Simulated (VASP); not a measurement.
# PIr2 (Fm-3m) in VASP: a series of runs

The runs below take PIr2 through single point, with PBEsol.

Program: VASP 6.6.1. These are calculated values, not measurements. Logs are shortened: lines on timing, memory, paths and dates and some standing lists are left out, and cuts for length are marked.

## 1. The cell of the first run

It takes space group Fm-3m (No. 225, cubic). Conventional cell: a = 5.426 Å, b = 5.426 Å, c = 5.426 Å, α = 90.00°, β = 90.00°, γ = 90.00°. Within 3.1 Å of P (site symmetry m-3m) lie 8 Ir at 2.35 Å. Within 3.1 Å of Ir (site symmetry -43m) lie 4 P at 2.35 Å and 6 Ir at 2.71 Å.

## 2. Single point, PBEsol

Contents of INCAR:

```
PREC = Accurate ; ENCUT = 500
EDIFF = 1E-6 ; ISMEAR = 1
SIGMA = 0.3 ; LREAL = F
LASPH = T ; NELM = 120
ALGO = Normal ; ISIF = 2
LWAVE = F ; LCHARG = F
GGA = PS ; NBANDS = 18
GGA_COMPAT = F
```

Contents of KPOINTS:

```
Automatic mesh
0
Gamma
  7 7 7
```

Contents of POSCAR:

```
PIr2
1.0
    0.0000000000      2.7131581633      2.7131581633
    2.7131581633      0.0000000000      2.7131581633
    2.7131581633      2.7131581633      0.0000000000
P Ir
1 2
Direct
    0.0000000000      0.0000000000      0.0000000000
    0.2500000000      0.2500000000      0.2500000000
    0.7500000000      0.7500000000      0.7500000000
```

Potentials or basis: VASP PAW PBE potentials, release 64 (P, Ir).

Launch:

```sh
> cat potpaw_PBE.64/P/POTCAR potpaw_PBE.64/Ir/POTCAR > POTCAR
> mpirun -np 1 vasp_std > vasp.out
```

OUTCAR:

```text
PREC = Accurate
   ENCUT = 500
   EDIFF = 1E-6
   ISMEAR = 1
   LREAL = F
   LASPH = T
   NELM = 120
   ISIF = 2
   GGA = PS

 ion  position               nearest neighbor table
   1  0.000  0.000  0.000-   3 2.35   3 2.35   3 2.35   2 2.35   2 2.35   2 2.35   3 2.35   2 2.35

   2  0.250  0.250  0.250-   1 2.35   1 2.35   1 2.35   1 2.35   3 2.71   3 2.71   3 2.71   3 2.71
                             3 2.71   3 2.71
   3  0.750  0.750  0.750-   1 2.35   1 2.35   1 2.35   1 2.35   2 2.71   2 2.71   2 2.71   2 2.71
                             2 2.71   2 2.71

  LATTYP: Found a face centered cubic cell.
 ALAT       =     5.4263163266

  Lattice vectors:

 A1 = (   0.0000000000,   2.7131581633,   2.7131581633)
 A2 = (   2.7131581633,   0.0000000000,   2.7131581633)
 A3 = (   2.7131581633,   2.7131581633,   0.0000000000)

Analysis of symmetry for initial positions (statically):
=====================================================================
 Subroutine PRICEL returns:
 Original cell was already a primitive cell.

 Routine SETGRP: Setting up the symmetry group for a
 face centered cubic supercell.

 Subroutine GETGRP returns: Found 48 space group operations
 (whereof 48 operations were pure point group operations)
 out of a pool of 48 trial point group operations.

The static configuration has the point symmetry O_h .

Analysis of symmetry for dynamics (positions and initial velocities):
=====================================================================
 Subroutine PRICEL returns:
 Original cell was already a primitive cell.

 Routine SETGRP: Setting up the symmetry group for a
 face centered cubic supercell.

 Subroutine GETGRP returns: Found 48 space group operations
 (whereof 48 operations were pure point group operations)
 out of a pool of 48 trial point group operations.

The dynamic configuration has the point symmetry O_h .

 Subroutine INISYM returns: Found 48 space group operations
 (whereof 48 operations are pure point group operations),
 and found     1 'primitive' translations

----------------------------------------------------------------------------------------

                                     Primitive cell

  volume of cell :      39.9443
[... 80 lines left out ...]
   ISPIN  =      1    spin polarized calculation?
   LNONCOLLINEAR =      F non collinear calculations
   LSORBIT =      F    spin-orbit coupling
   LASPH  =      T    aspherical Exc in radial PAW
   ENCUT  =  500.0 eV  36.75 Ry    6.06 a.u.   7.00  7.00  7.00*2*pi/ulx,y,z
   NELM   =    120;   NELMIN=  2; NELMDL= -5     # of ELM steps
   EDIFF  = 0.1E-05   stopping-criterion for ELM
   LREAL  =      F    real-space projection
   EDIFFG = 0.1E-04   stopping-criterion for IOM
   NSW    =      0    number of steps for IOM
   IBRION =     -1    ionic relax: 0-MD 1-quasi-New 2-CG
   NFREE  =      0    steps in history (QN), initial steepest desc. (CG)
   ISIF   =      2    stress and relaxation
   ISYM   =      2    0-nonsym 1-usesym 2-fastsym
   POTIM  = 0.5000    time-step for ionic-motion
   TEBEG  =    0.0;   TEEND  =   0.0 temperature during run
   PSTRESS=    0.0 pullay stress
   NELECT =      23.0000    total number of electrons
   NUPDOWN=      -1.0000    fix difference up-down
   EMIN   =  10.00;   EMAX   =-10.00  energy-range for DOS
   EFERMI =   0.00;   METHOD = LEGACY
   ISMEAR =     1;   SIGMA  =   0.30  broadening in eV -4-tet -1-fermi 0-gaus
   EFERMI_NEDOS =   21; number of points for ismear=-14 and -15
   IALGO  =     38    algorithm
   IMIX   =      4    mixing-type and parameters
     AMIX     =   0.40;   BMIX     =  1.00
     AMIX_MAG =   1.60;   BMIX_MAG =  1.00
  volume/ion in A,a.u.               =      13.31        89.85
  Fermi-wavevector in a.u.,A,eV,Ry     =   1.361964  2.573739 25.238076  1.854946
  Thomas-Fermi vector in A             =   2.488495
   LORBIT       =      0    0 simple, 1 ext, 2 COOP (PROOUT), +10 PAW based schemes
   GGA     = PS    functional components
   LHFCALC =     F    Hartree Fock is set to
   AEXX    =    0.0000 exact exchange contribution
   IVDW    =     0    specifies the selected vdW correction
   LEPSILON=     F    determine dielectric tensor
   LRPA    =     F    only Hartree local field effects (RPA)
 non-spin polarized calculation
 Methfessel and Paxton  Order N= 1 SIGMA  =   0.30
  energy-cutoff  :      500.00
  volume of cell :       39.94
 maximum number of plane-waves:      1024
   NGX = 13   NGY = 13   NGZ = 13

 number of electron      22.9999998 magnetization

 Free energy of the ion-electron system (eV)
  ---------------------------------------------------
  ext. energy  EPLUGINS =         0.00000000
  ---------------------------------------------------
  free energy    TOTEN  =       -26.55456375 eV

  energy without entropy =      -26.56034033  energy(sigma->0) =      -26.55648927

 E-fermi :  10.6782     XC(G=0): -13.4133

 val. band max:       10.6425419309   @ k =   0.1429   0.1429   0.0000
 cond. band min:      10.7188110971   @ k =   0.4286   0.4286   0.0000
 fundamental gap:      0.0762691662
 Fermi energy:        10.6781664273

 k-point     1 :       0.0000    0.0000    0.0000
  band No.  band energies     occupation
      1      -4.2952      2.00000
      2       2.5900      2.00000
      3       2.5900      2.00000
      4       2.5900      2.00000
      5       4.2640      2.00000
      6       4.2640      2.00000
[... 397 lines left out ...]
      5       5.7787      2.00000
      6       6.0370      2.00000
[... 10 lines left out ...]
     17      19.5241      0.00000
     18      19.8643      0.00000

------------------------ aborting loop because EDIFF is reached ----------------------------------------

  FORCE on cell =-STRESS in cart. coord.  units (eV):
  Direction    XX          YY          ZZ          XY          YZ          ZX
  --------------------------------------------------------------------------------------
  -------------------------------------------------------------------------------------
  Total        5.4824791      5.4824791      5.4824791     -0.0000000      0.0000000     -0.0000000
  in kB      219.9035467    219.9035467    219.9035467     -0.0000000      0.0000000     -0.0000000
  external PRESSURE =     219.9035467 kB  Pullay stress =       0.0000000 kB

 VOLUME and BASIS-vectors are now :
 -----------------------------------------------------------------------------
  energy-cutoff  :      500.00
  volume of cell :       39.94
      direct lattice vectors                 reciprocal lattice vectors
     0.000000000  2.713158163  2.713158163    -0.184287082  0.184287082  0.184287082
     2.713158163  0.000000000  2.713158163     0.184287082 -0.184287082  0.184287082
     2.713158163  2.713158163  0.000000000     0.184287082  0.184287082 -0.184287082

 POSITION                                       TOTAL-FORCE (eV/Angst)
 -----------------------------------------------------------------------------------
      0.00000      0.00000      0.00000        -0.000000     -0.000000     -0.000000
      1.35658      1.35658      1.35658        -0.000000     -0.000000     -0.000000
      4.06974      4.06974      4.06974         0.000000      0.000000      0.000000
 -----------------------------------------------------------------------------------
    total drift:                                0.000000      0.000000     -0.000000

  FREE ENERGIE OF THE ION-ELECTRON SYSTEM (eV)
  ---------------------------------------------------
  free  energy   TOTEN  =       -26.5545637466 eV

  energy  without entropy=      -26.5603403299  energy(sigma->0) =      -26.55648927
```

stdout:

```text
POSCAR found type information on POSCAR P Ir
 POSCAR found :  2 types and       3 ions
 scaLAPACK will be used
 -----------------------------------------------------------------------------
|                                                                             |
|                                                                             |
|     You enforced a specific xc type in the INCAR file but a different       |
|     I HOPE YOU KNOW WHAT YOU ARE DOING!                                     |
|                                                                             |
 -----------------------------------------------------------------------------

 LDA part: xc-table for (Slater+PW92), standard interpolation
 POSCAR, INCAR and KPOINTS ok, starting setup
 FFT: planning ... GRIDC
 FFT: planning ... GRID_SOFT
 FFT: planning ... GRID
 WAVECAR not read
 entering main loop
```

Run time: 15 s. Hardware: 1 thread of AMD EPYC 7R13 (Zen 3), shared host; peak memory 0.13 GiB.

Results:

```yaml
Free_energy: -26.5546 eV
Pressure: 22.0 GPa
Band_gap_on_the_k_mesh: zero (an odd number of electrons rules out a gap without spin polarisation)
```

Levels at points of the mesh, in eV from the Fermi level:
```csv
k point,band 10,band 11,band 12,band 13,band 14,band 15
"(0.00, 0.00, 0.00)",0.68,1.92,1.92,4.85,4.85,4.85
```

Caveat: the cell stands under pressure; the PAW data sets were made with another functional, which shifts forces and pressure a little; spin-orbit coupling is left out, which moves the levels of the heavy elements.

## 3. Single point, PBEsol

This run uses another cell than the first one, of 14.10 Å³/atom.

Contents of INCAR:

```
PREC = Accurate
ENCUT = 500
EDIFF = 1E-6
ISMEAR = 1
SIGMA = 0.3
LREAL = False
LASPH = True
NELM = 120
ALGO = Normal
ISIF = 2
LWAVE = False
LCHARG = False
GGA = PS
NBANDS = 18
GGA_COMPAT = False
```

KPOINTS is that of step 2.

Contents of POSCAR:

```
PIr2
1.0
    0.0000000000      2.7652074179      2.7652074179
    2.7652074179      0.0000000000      2.7652074179
    2.7652074179      2.7652074179      0.0000000000
P Ir
1 2
Direct
    0.0000000000      0.0000000000      0.0000000000
    0.2500000000      0.2500000000      0.2500000000
    0.7500000000      0.7500000000      0.7500000000
```

Potentials or basis: VASP PAW PBE potentials, release 64 (P, Ir).

Launch:

```sh
> cat potpaw_PBE.64/P/POTCAR potpaw_PBE.64/Ir/POTCAR > POTCAR
> mpirun -np 1 vasp_std > vasp.out
```

Wall time 20 s (1 thread of AMD EPYC 7R13 (Zen 3), shared host); peak memory 0.14 GiB.

The run converged. Its results:

| Item | Value |
| --- | --- |
| Free energy | -26.7186 eV |
| Pressure | 1.4 GPa |
| Band gap on the k mesh | zero (an odd number of electrons rules out a gap without spin polarisation) |

Levels at points of the mesh, in eV from the Fermi level:
```
           k point  band 8  band 9  band 10  band 11  band 12  band 13  band 14  band 15  band 16  band 17
(0.00, 0.00, 0.00)   -0.46   -0.46     0.53     1.72     1.72     4.55     4.55     4.55     5.07     5.07
```

Caveat: the PAW data sets were made with another functional, which shifts forces and pressure a little; spin-orbit coupling is left out, which moves the levels of the heavy elements.

## 4. Single point, PBEsol

This run uses another cell than the first one, of 13.88 Å³/atom.

Contents of INCAR:

```
SYSTEM = PIr2
ALGO     = Normal         ! electronic algorithm
EDIFF    = 1E-6           ! SCF threshold, eV
ENCUT    = 500            ! plane-wave cutoff, eV
GGA      = PS             ! functional
GGA_COMPAT= .FALSE.      
ISIF     = 2              ! what is computed and relaxed
ISMEAR   = 1              ! smearing method
LASPH    = .TRUE.         ! aspherical terms in the spheres
LCHARG   = .TRUE.         ! write CHGCAR
LELF     = .TRUE.         ! ELF
LREAL    = .FALSE.        ! projectors in reciprocal space
LVHAR    = .TRUE.       
LWAVE    = .FALSE.        ! write WAVECAR
NBANDS   = 18             ! bands
NELM     = 120            ! most SCF steps
PREC     = Accurate       ! precision mode
SIGMA    = 0.3            ! smearing width, eV
```

Contents of KPOINTS:

```
k-points
0
G
  7 7 7
  0 0 0
```

Contents of POSCAR:

```
PIr2
1.0
    0.0000000000      2.7507553848      2.7507553848
    2.7507553848      0.0000000000      2.7507553848
    2.7507553848      2.7507553848      0.0000000000
P Ir
1 2
Direct
    0.0000000000      0.0000000000      0.0000000000
    0.2500000000      0.2500000000      0.2500000000
    0.7500000000      0.7500000000      0.7500000000
```

Launch:

```sh
> cat potpaw_PBE.64/P/POTCAR potpaw_PBE.64/Ir/POTCAR > POTCAR
> mpirun -np 1 vasp_std > vasp.out
```

Run time: 18 s. Hardware: 1 thread of AMD EPYC 7R13 (Zen 3), shared host; peak memory 0.13 GiB.

It converged, with:

```
Free energy            : -26.7021 eV
Pressure               : 6.5 GPa
Band gap on the k mesh : zero (an odd number of electrons rules out a gap without spin polarisation)
```

Levels at points of the mesh, in eV from the Fermi level:
| k point | band 8 | band 9 | band 10 | band 11 | band 12 | band 13 | band 14 | band 15 | band 16 | band 17 |
| --- | --- | --- | --- | --- | --- | --- | --- | --- | --- | --- |
| (0.00, 0.00, 0.00) | -0.46 | -0.46 | 0.57 | 1.77 | 1.77 | 4.64 | 4.64 | 4.64 | 5.12 | 5.12 |

Caveat: the cell stands under pressure; the PAW data sets were made with another functional, which shifts forces and pressure a little; spin-orbit coupling is left out, which moves the levels of the heavy elements.

## 5. Single point, PBEsol

This run uses another cell than the first one, of 13.67 Å³/atom.

Contents of INCAR:

```
SYSTEM = PIr2
ALGO = Normal ; EDIFF = 1E-6
ENCUT = 500 ; GGA = PS
GGA_COMPAT = .False. ; ISIF = 2
ISMEAR = 1 ; LASPH = .True.
LCHARG = .False. ; LREAL = .False.
LWAVE = .False. ; NBANDS = 18
NELM = 120 ; PREC = Accurate
SIGMA = 0.3
```

Contents of KPOINTS:

```
k-points
0
Gamma
  7 7 7
  0 0 0
```

Contents of POSCAR:

```
PIr2
1.0
    0.0000000000      2.7373751525      2.7373751525
    2.7373751525      0.0000000000      2.7373751525
    2.7373751525      2.7373751525      0.0000000000
P Ir
1 2
Direct
    0.0000000000      0.0000000000      0.0000000000
    0.2500000000      0.2500000000      0.2500000000
    0.7500000000      0.7500000000      0.7500000000
```

Launch:

```sh
> cat potpaw_PBE.64/P/POTCAR potpaw_PBE.64/Ir/POTCAR > POTCAR
> mpirun -np 1 vasp_std > vasp.out
```

Run time: 16 s. Hardware: 1 thread of AMD EPYC 7R13 (Zen 3), shared host; peak memory 0.13 GiB.

Results (log left out):

```
Free energy            : -26.6676 eV
Pressure               : 11.7 GPa
Band gap on the k mesh : zero (an odd number of electrons rules out a gap without spin polarisation)
```

Levels at points of the mesh, in eV from the Fermi level:
| k point | band 9 | band 10 | band 11 | band 12 | band 13 | band 14 | band 15 | band 16 |
| --- | --- | --- | --- | --- | --- | --- | --- | --- |
| (0.00, 0.00, 0.00) | -0.47 | 0.61 | 1.82 | 1.82 | 4.71 | 4.71 | 4.71 | 5.16 |

Caveat: the cell stands under pressure; the PAW data sets were made with another functional, which shifts forces and pressure a little; spin-orbit coupling is left out, which moves the levels of the heavy elements.

## 6. The runs side by side

| cell | gap on the mesh (eV) | pressure (GPa) |
| --- | --- | --- |
| a = 3.837 Å, angles 60.0°, 3 atoms | none | 22.0 |
| a = 3.911 Å, angles 60.0°, 3 atoms | none | 1.4 |
| a = 3.890 Å, angles 60.0°, 3 atoms | none | 6.5 |
| a = 3.871 Å, angles 60.0°, 3 atoms | none | 11.7 |

Alike in all rows: task single point; level PBEsol; potentials or basis VASP PAW PBE potentials, release 64 (P, Ir); no spin polarisation; k mesh 7 × 7 × 7; cutoff (eV) 500; smearing methfessel-paxton 0.3 eV.

Caveats: the PAW data sets were made with another functional, which shifts forces and pressure a little; spin-orbit coupling is left out, which moves the levels of the heavy elements; the cell stands under pressure (at least some runs).

Absolute energies hang on the potentials; compare differences alone.

The gap in the log of VASP goes by the Fermi energy; the results here count the filled bands.